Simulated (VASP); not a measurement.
# Ag3Au (I4/mmm) in VASP: notebook

The runs below take Ag3Au through single point, with PBEsol, LDA.

Everything below comes from runs of VASP 6.6.1. Logs are shortened: lines on timing, memory, paths and dates and some standing lists are left out, and cuts for length are marked.

## 1. The cell of the first run

The structure is tetragonal, space group I4/mmm (No. 139). The conventional cell has a = 4.119 Å, b = 4.119 Å, c = 8.195 Å, α = 90.00°, β = 90.00°, γ = 90.00°. Au (site symmetry 4/mmm) has 12 Ag at 2.91 Å within 3.8 Å. Within 3.8 Å of Ag (site symmetry 4/mmm) lie 8 Ag at 2.91 Å and 4 Au at 2.91 Å. Within 3.8 Å of Ag (site symmetry -4m2) lie 4 Au at 2.91 Å and 8 Ag at 2.91 Å.

## 2. Single point, PBEsol

INCAR

```
  PREC = Accurate
  ENCUT = 520
  EDIFF = 1E-6
  ISMEAR = -1
  SIGMA = 0.05
  LREAL = F
  LASPH = T
  NELM = 100
  ALGO = Fast
  ISIF = 2
  LWAVE = F
  LCHARG = F
  GGA = PS
  NBANDS = 30
```

KPOINTS

```
regular mesh
0
Gamma
  9 9 9
```

POSCAR

```
Ag3Au
1.0
   -2.0595010000      2.0595010000      4.0976005200
    2.0595010000     -2.0595010000      4.0976005200
    2.0595010000      2.0595010000     -4.0976005200
Au Ag
1 3
Direct
    0.0000000000      0.0000000000      0.0000000000
    0.5000000000      0.5000000000      0.0000000000
    0.2500000000      0.7500000000      0.5000000000
    0.7500000000      0.2500000000      0.5000000000
```

Potentials or basis: VASP PAW PBE potentials, release 64 (Au, Ag).

Run with:

```bash
cat potpaw_PBE.64/Au/POTCAR potpaw_PBE.64/Ag/POTCAR > POTCAR
mpirun -np 1 vasp_std > vasp.out
```

OUTCAR:

```text
PREC = Accurate
   ENCUT = 520
   EDIFF = 1E-6
   ISMEAR = -1
   LREAL = F
   LASPH = T
   NELM = 100
   ISIF = 2
   GGA = PS

 ion  position               nearest neighbor table
   1  0.000  0.000  0.000-   4 2.91   3 2.91   3 2.91   4 2.91   3 2.91   4 2.91   4 2.91   3 2.91
                             2 2.91   2 2.91   2 2.91   2 2.91
   2  0.500  0.500  0.000-   3 2.91   4 2.91   3 2.91   4 2.91   3 2.91   4 2.91   3 2.91   4 2.91
                             1 2.91   1 2.91   1 2.91   1 2.91
   3  0.250  0.750  0.500-   1 2.91   2 2.91   1 2.91   2 2.91   1 2.91   2 2.91   1 2.91   2 2.91
                             4 2.91   4 2.91   4 2.91   4 2.91
   4  0.750  0.250  0.500-   2 2.91   1 2.91   1 2.91   2 2.91   1 2.91   2 2.91   2 2.91   1 2.91
                             3 2.91   3 2.91   3 2.91   3 2.91

  LATTYP: Found a body centered tetragonal cell.
 ALAT       =     4.1190020000
 C/A-ratio  =     1.9896084149

  Lattice vectors:

 A1 = (  -2.0595010000,   2.0595010000,   4.0976005200)
 A2 = (   2.0595010000,  -2.0595010000,   4.0976005200)
 A3 = (   2.0595010000,   2.0595010000,  -4.0976005200)

Analysis of symmetry for initial positions (statically):
=====================================================================
 Subroutine PRICEL returns:
 Original cell was already a primitive cell.

 Routine SETGRP: Setting up the symmetry group for a
 body centered tetragonal supercell.

 Subroutine GETGRP returns: Found 16 space group operations
 (whereof 16 operations were pure point group operations)
 out of a pool of 16 trial point group operations.

The static configuration has the point symmetry D_4h.

Analysis of symmetry for dynamics (positions and initial velocities):
=====================================================================
 Subroutine PRICEL returns:
 Original cell was already a primitive cell.

 Routine SETGRP: Setting up the symmetry group for a
 body centered tetragonal supercell.

 Subroutine GETGRP returns: Found 16 space group operations
 (whereof 16 operations were pure point group operations)
 out of a pool of 16 trial point group operations.

The dynamic configuration has the point symmetry D_4h.

 Subroutine INISYM returns: Found 16 space group operations
 (whereof 16 operations are pure point group operations),
 and found     1 'primitive' translations

----------------------------------------------------------------------------------------

                                     Primitive cell

  volume of cell :      69.5206

  direct lattice vectors                    reciprocal lattice vectors
    -2.059501000  2.059501000  4.097600520     0.000000000  0.242777255  0.122022632
     2.059501000 -2.059501000  4.097600520     0.242777255  0.000000000  0.122022632
     2.059501000  2.059501000 -4.097600520     0.242777255  0.242777255  0.000000000

  length of vectors
     5.027267524  5.027267524  5.027267524     0.271717350  0.271717350  0.343338887

  position of ions in fractional coordinates (direct lattice)
     0.000000000  0.000000000  0.000000000
     0.500000000  0.500000000  0.000000000
     0.250000000  0.750000000  0.500000000
     0.750000000  0.250000000  0.500000000

  ion indices of the primitive-cell ions
   primitive index   ion index
                 1           1
                 2           2
                 3           3
                 4           4

----------------------------------------------------------------------------------------

 KPOINTS: regular mesh

Automatic generation of k-mesh.
 Grid dimensions read from file:
 generate k-points for:    9    9    9

 Generating k-lattice:

  Cartesian coordinates                     Fractional coordinates (reciprocal lattice)
     0.000000000  0.026975251  0.013558070     0.111111111 -0.000000000  0.000000000
     0.026975251  0.000000000  0.013558070    -0.000000000  0.111111111  0.000000000
     0.026975251  0.026975251  0.000000000     0.000000000  0.000000000  0.111111111

  Length of vectors
     0.030190817  0.030190817  0.038148765

  Shift w.r.t. Gamma in fractional coordinates (k-lattice)
     0.000000000  0.000000000  0.000000000

 Subroutine IBZKPT returns following result:
 ===========================================

 Found     75 irreducible k-points:

 Following reciprocal coordinates:
            Coordinates               Weight
  0.000000  0.000000  0.000000      1.000000
  0.111111 -0.000000  0.000000      8.000000
  0.222222  0.000000 -0.000000      8.000000
  0.333333 -0.000000  0.000000      8.000000
  0.444444  0.000000 -0.000000      8.000000
  0.111111  0.111111  0.000000      8.000000
[... 16 lines left out ...]
 -0.333333  0.333333  0.000000      4.000000
  0.444444  0.444444 -0.000000      8.000000
 [... further k-points ...]
   k-points           NKPTS =     75   k-points in BZ     NKDIM =     75   number of bands    NBANDS=     30
   number of dos      NEDOS =    301   number of ions     NIONS =      4
   total plane-waves  NPLWV =  64000
   dimension x,y,z NGX =    40 NGY =   40 NGZ =   40
   dimension x,y,z NGXF=    80 NGYF=   80 NGZF=   80
   ions per type =               1   3
   NGX,Y,Z   is equivalent  to a cutoff of  13.23, 13.23, 13.23 a.u.
   NGXF,Y,Z  is equivalent  to a cutoff of  26.46, 26.46, 26.46 a.u.
 SYSTEM =  unknown system
   PREC   = accura    normal or accurate (medium, high low for compatibility)
   ISTART =      0    job   : 0-new  1-cont  2-samecut
   ICHARG =      2    charge: 1-file 2-atom 10-const
   ISPIN  =      1    spin polarized calculation?
   LNONCOLLINEAR =      F non collinear calculations
   LSORBIT =      F    spin-orbit coupling
   LASPH  =      T    aspherical Exc in radial PAW
   ENCUT  =  520.0 eV  38.22 Ry    6.18 a.u.   9.35  9.35  9.35*2*pi/ulx,y,z
   NELM   =    100;   NELMIN=  2; NELMDL= -5     # of ELM steps
   EDIFF  = 0.1E-05   stopping-criterion for ELM
   LREAL  =      F    real-space projection
   EDIFFG = 0.1E-04   stopping-criterion for IOM
   NSW    =      0    number of steps for IOM
   IBRION =     -1    ionic relax: 0-MD 1-quasi-New 2-CG
   NFREE  =      0    steps in history (QN), initial steepest desc. (CG)
   ISIF   =      2    stress and relaxation
   ISYM   =      2    0-nonsym 1-usesym 2-fastsym
   POTIM  = 0.5000    time-step for ionic-motion
   TEBEG  =    0.0;   TEEND  =   0.0 temperature during run
   PSTRESS=    0.0 pullay stress
   NELECT =      44.0000    total number of electrons
   NUPDOWN=      -1.0000    fix difference up-down
   EMIN   =  10.00;   EMAX   =-10.00  energy-range for DOS
   EFERMI =   0.00;   METHOD = LEGACY
   ISMEAR =    -1;   SIGMA  =   0.05  broadening in eV -4-tet -1-fermi 0-gaus
   EFERMI_NEDOS =   21; number of points for ismear=-14 and -15
   IALGO  =     68    algorithm
   IMIX   =      4    mixing-type and parameters
     AMIX     =   0.40;   BMIX     =  1.00
     AMIX_MAG =   1.60;   BMIX_MAG =  1.00
  volume/ion in A,a.u.               =      17.38       117.29
  Fermi-wavevector in a.u.,A,eV,Ry     =   1.405577  2.656155 26.880290  1.975646
  Thomas-Fermi vector in A             =   2.528024
   LORBIT       =      0    0 simple, 1 ext, 2 COOP (PROOUT), +10 PAW based schemes
   GGA     = PS    functional components
   LHFCALC =     F    Hartree Fock is set to
   AEXX    =    0.0000 exact exchange contribution
   IVDW    =     0    specifies the selected vdW correction
   LEPSILON=     F    determine dielectric tensor
   LRPA    =     F    only Hartree local field effects (RPA)
 non-spin polarized calculation
 RMM-DIIS sequential band-by-band and
  energy-cutoff  :      520.00
  volume of cell :       69.52
 maximum number of plane-waves:      1891
 NGX is ok and might be reduce to    40
   NGX = 19   NGY = 19   NGZ = 19

 number of electron      44.0000001 magnetization

 Free energy of the ion-electron system (eV)
  ---------------------------------------------------
  ext. energy  EPLUGINS =         0.00000000
  ---------------------------------------------------
  free energy    TOTEN  =       -13.99779173 eV

  energy without entropy =      -13.99058037  energy(sigma->0) =      -13.99418605

 E-fermi :   8.1137     XC(G=0): -12.4170

 val. band max:        8.1086573722   @ k =  -0.2222  -0.4444   0.2222
 cond. band min:       8.1361818212   @ k =  -0.2222  -0.4444   0.1111
 fundamental gap:      0.0275244490
 Fermi energy:         8.1137063135

 k-point     1 :       0.0000    0.0000    0.0000
  band No.  band energies     occupation
      1      -0.0479      2.00000
      2       1.7959      2.00000
      3       1.9635      2.00000
      4       2.5946      2.00000
      5       2.6203      2.00000
      6       3.2083      2.00000
[... 22 lines left out ...]
     29      15.3131      0.00000
     30      16.1452      0.00000

 k-point     2 :       0.1111   -0.0000    0.0000
  band No.  band energies     occupation
      1       0.1129      2.00000
      2       1.8820      2.00000
      3       2.0377      2.00000
      4       2.6011      2.00000
      5       2.6372      2.00000
      6       2.9836      2.00000
[... 22 lines left out ...]
     29      15.7208      0.00000
     30      17.3196      0.00000

 k-point     3 :       0.2222    0.0000   -0.0000
  band No.  band energies     occupation
      1       0.5739      2.00000
      2       2.1258      2.00000
      3       2.2548      2.00000
      4       2.5144      2.00000
      5       2.7207      2.00000
      6       2.8191      2.00000
[... 22 lines left out ...]
     29      16.4082      0.00000
     30      17.5130      0.00000

 k-point     4 :       0.3333   -0.0000    0.0000
  band No.  band energies     occupation
      1       1.2541      2.00000
      2       2.4770      2.00000
      3       2.5027      2.00000
      4       2.5963      2.00000
      5       2.7581      2.00000
      6       2.8064      2.00000
[... 616 lines left out ...]
     29      18.7519      0.00000
     30      20.7441      0.00000

 k-point    23 :      -0.3333    0.3333    0.0000
  band No.  band energies     occupation
      1       1.7378      2.00000
      2       2.1778      2.00000
      3       2.2173      2.00000
      4       2.5180      2.00000
      5       3.1067      2.00000
      6       3.1314      2.00000
[... 22 lines left out ...]
     29      20.5368      0.00000
     30      21.2296      0.00000

 k-point    24 :       0.4444    0.4444   -0.0000
  band No.  band energies     occupation
      1       1.6581      2.00000
      2       1.8737      2.00000
      3       2.6905      2.00000
      4       2.8365      2.00000
      5       3.2087      2.00000
      6       3.2263      2.00000
[... 22 lines left out ...]
     29      18.3558      0.00000
     30      18.6744      0.00000

 [... further k-points ...]
[... 5 lines left out ...]
  --------------------------------------------------------------------------------------
  -------------------------------------------------------------------------------------
  Total       -2.1225510     -2.1225510     -2.1666118      0.0000000      0.0000000     -0.0000000
  in kB      -48.9164689    -48.9164689    -49.9318963      0.0000000      0.0000000     -0.0000000
  external PRESSURE =     -49.2549447 kB  Pullay stress =       0.0000000 kB

 VOLUME and BASIS-vectors are now :
 -----------------------------------------------------------------------------
  energy-cutoff  :      520.00
  volume of cell :       69.52
      direct lattice vectors                 reciprocal lattice vectors
    -2.059501000  2.059501000  4.097600520     0.000000000  0.242777255  0.122022632
     2.059501000 -2.059501000  4.097600520     0.242777255  0.000000000  0.122022632
     2.059501000  2.059501000 -4.097600520     0.242777255  0.242777255  0.000000000

 POSITION                                       TOTAL-FORCE (eV/Angst)
 -----------------------------------------------------------------------------------
      0.00000      0.00000      0.00000        -0.000000      0.000000      0.000000
      0.00000      0.00000      4.09760        -0.000000      0.000000      0.000000
      2.05950      0.00000      2.04880         0.000000     -0.000000     -0.000000
      0.00000      2.05950      2.04880        -0.000000      0.000000      0.000000
 -----------------------------------------------------------------------------------
    total drift:                               -0.000000     -0.000000      0.000000

  FREE ENERGIE OF THE ION-ELECTRON SYSTEM (eV)
  ---------------------------------------------------
  free  energy   TOTEN  =       -13.9977917305 eV

  energy  without entropy=      -13.9905803748  energy(sigma->0) =      -13.99418605
```

It used 560 s of CPU time on 1 thread of AMD EPYC 7R13 Processor (Zen 3) (shared host).

Results:

```
Free energy            : -13.9978 eV
Pressure               : -4.9 GPa
Band gap on the k mesh : zero (bands 22 and 23 overlap by 4.36 eV)
```

Stress tensor (GPa, compression positive):
```
-4.89  0.00  0.00
 0.00 -4.89  0.00
 0.00  0.00 -4.99
```

Levels at points of the mesh, in eV from the Fermi level:
| k point | band 19 | band 20 | band 21 | band 22 | band 23 | band 24 | band 25 | band 26 |
| --- | --- | --- | --- | --- | --- | --- | --- | --- |
| (0.00, 0.00, 0.00) | -2.35 | -2.35 | -2.09 | 1.58 | 5.27 | 5.79 | 5.79 | 6.28 |

Caveat: the cell stands under tension; the PAW data sets were made with another functional, which shifts forces and pressure a little; spin-orbit coupling is left out, which moves the levels of the heavy elements.

(Continued in part 2 of 2.)

The gap in the log of VASP goes by the Fermi energy; the results here count the filled bands.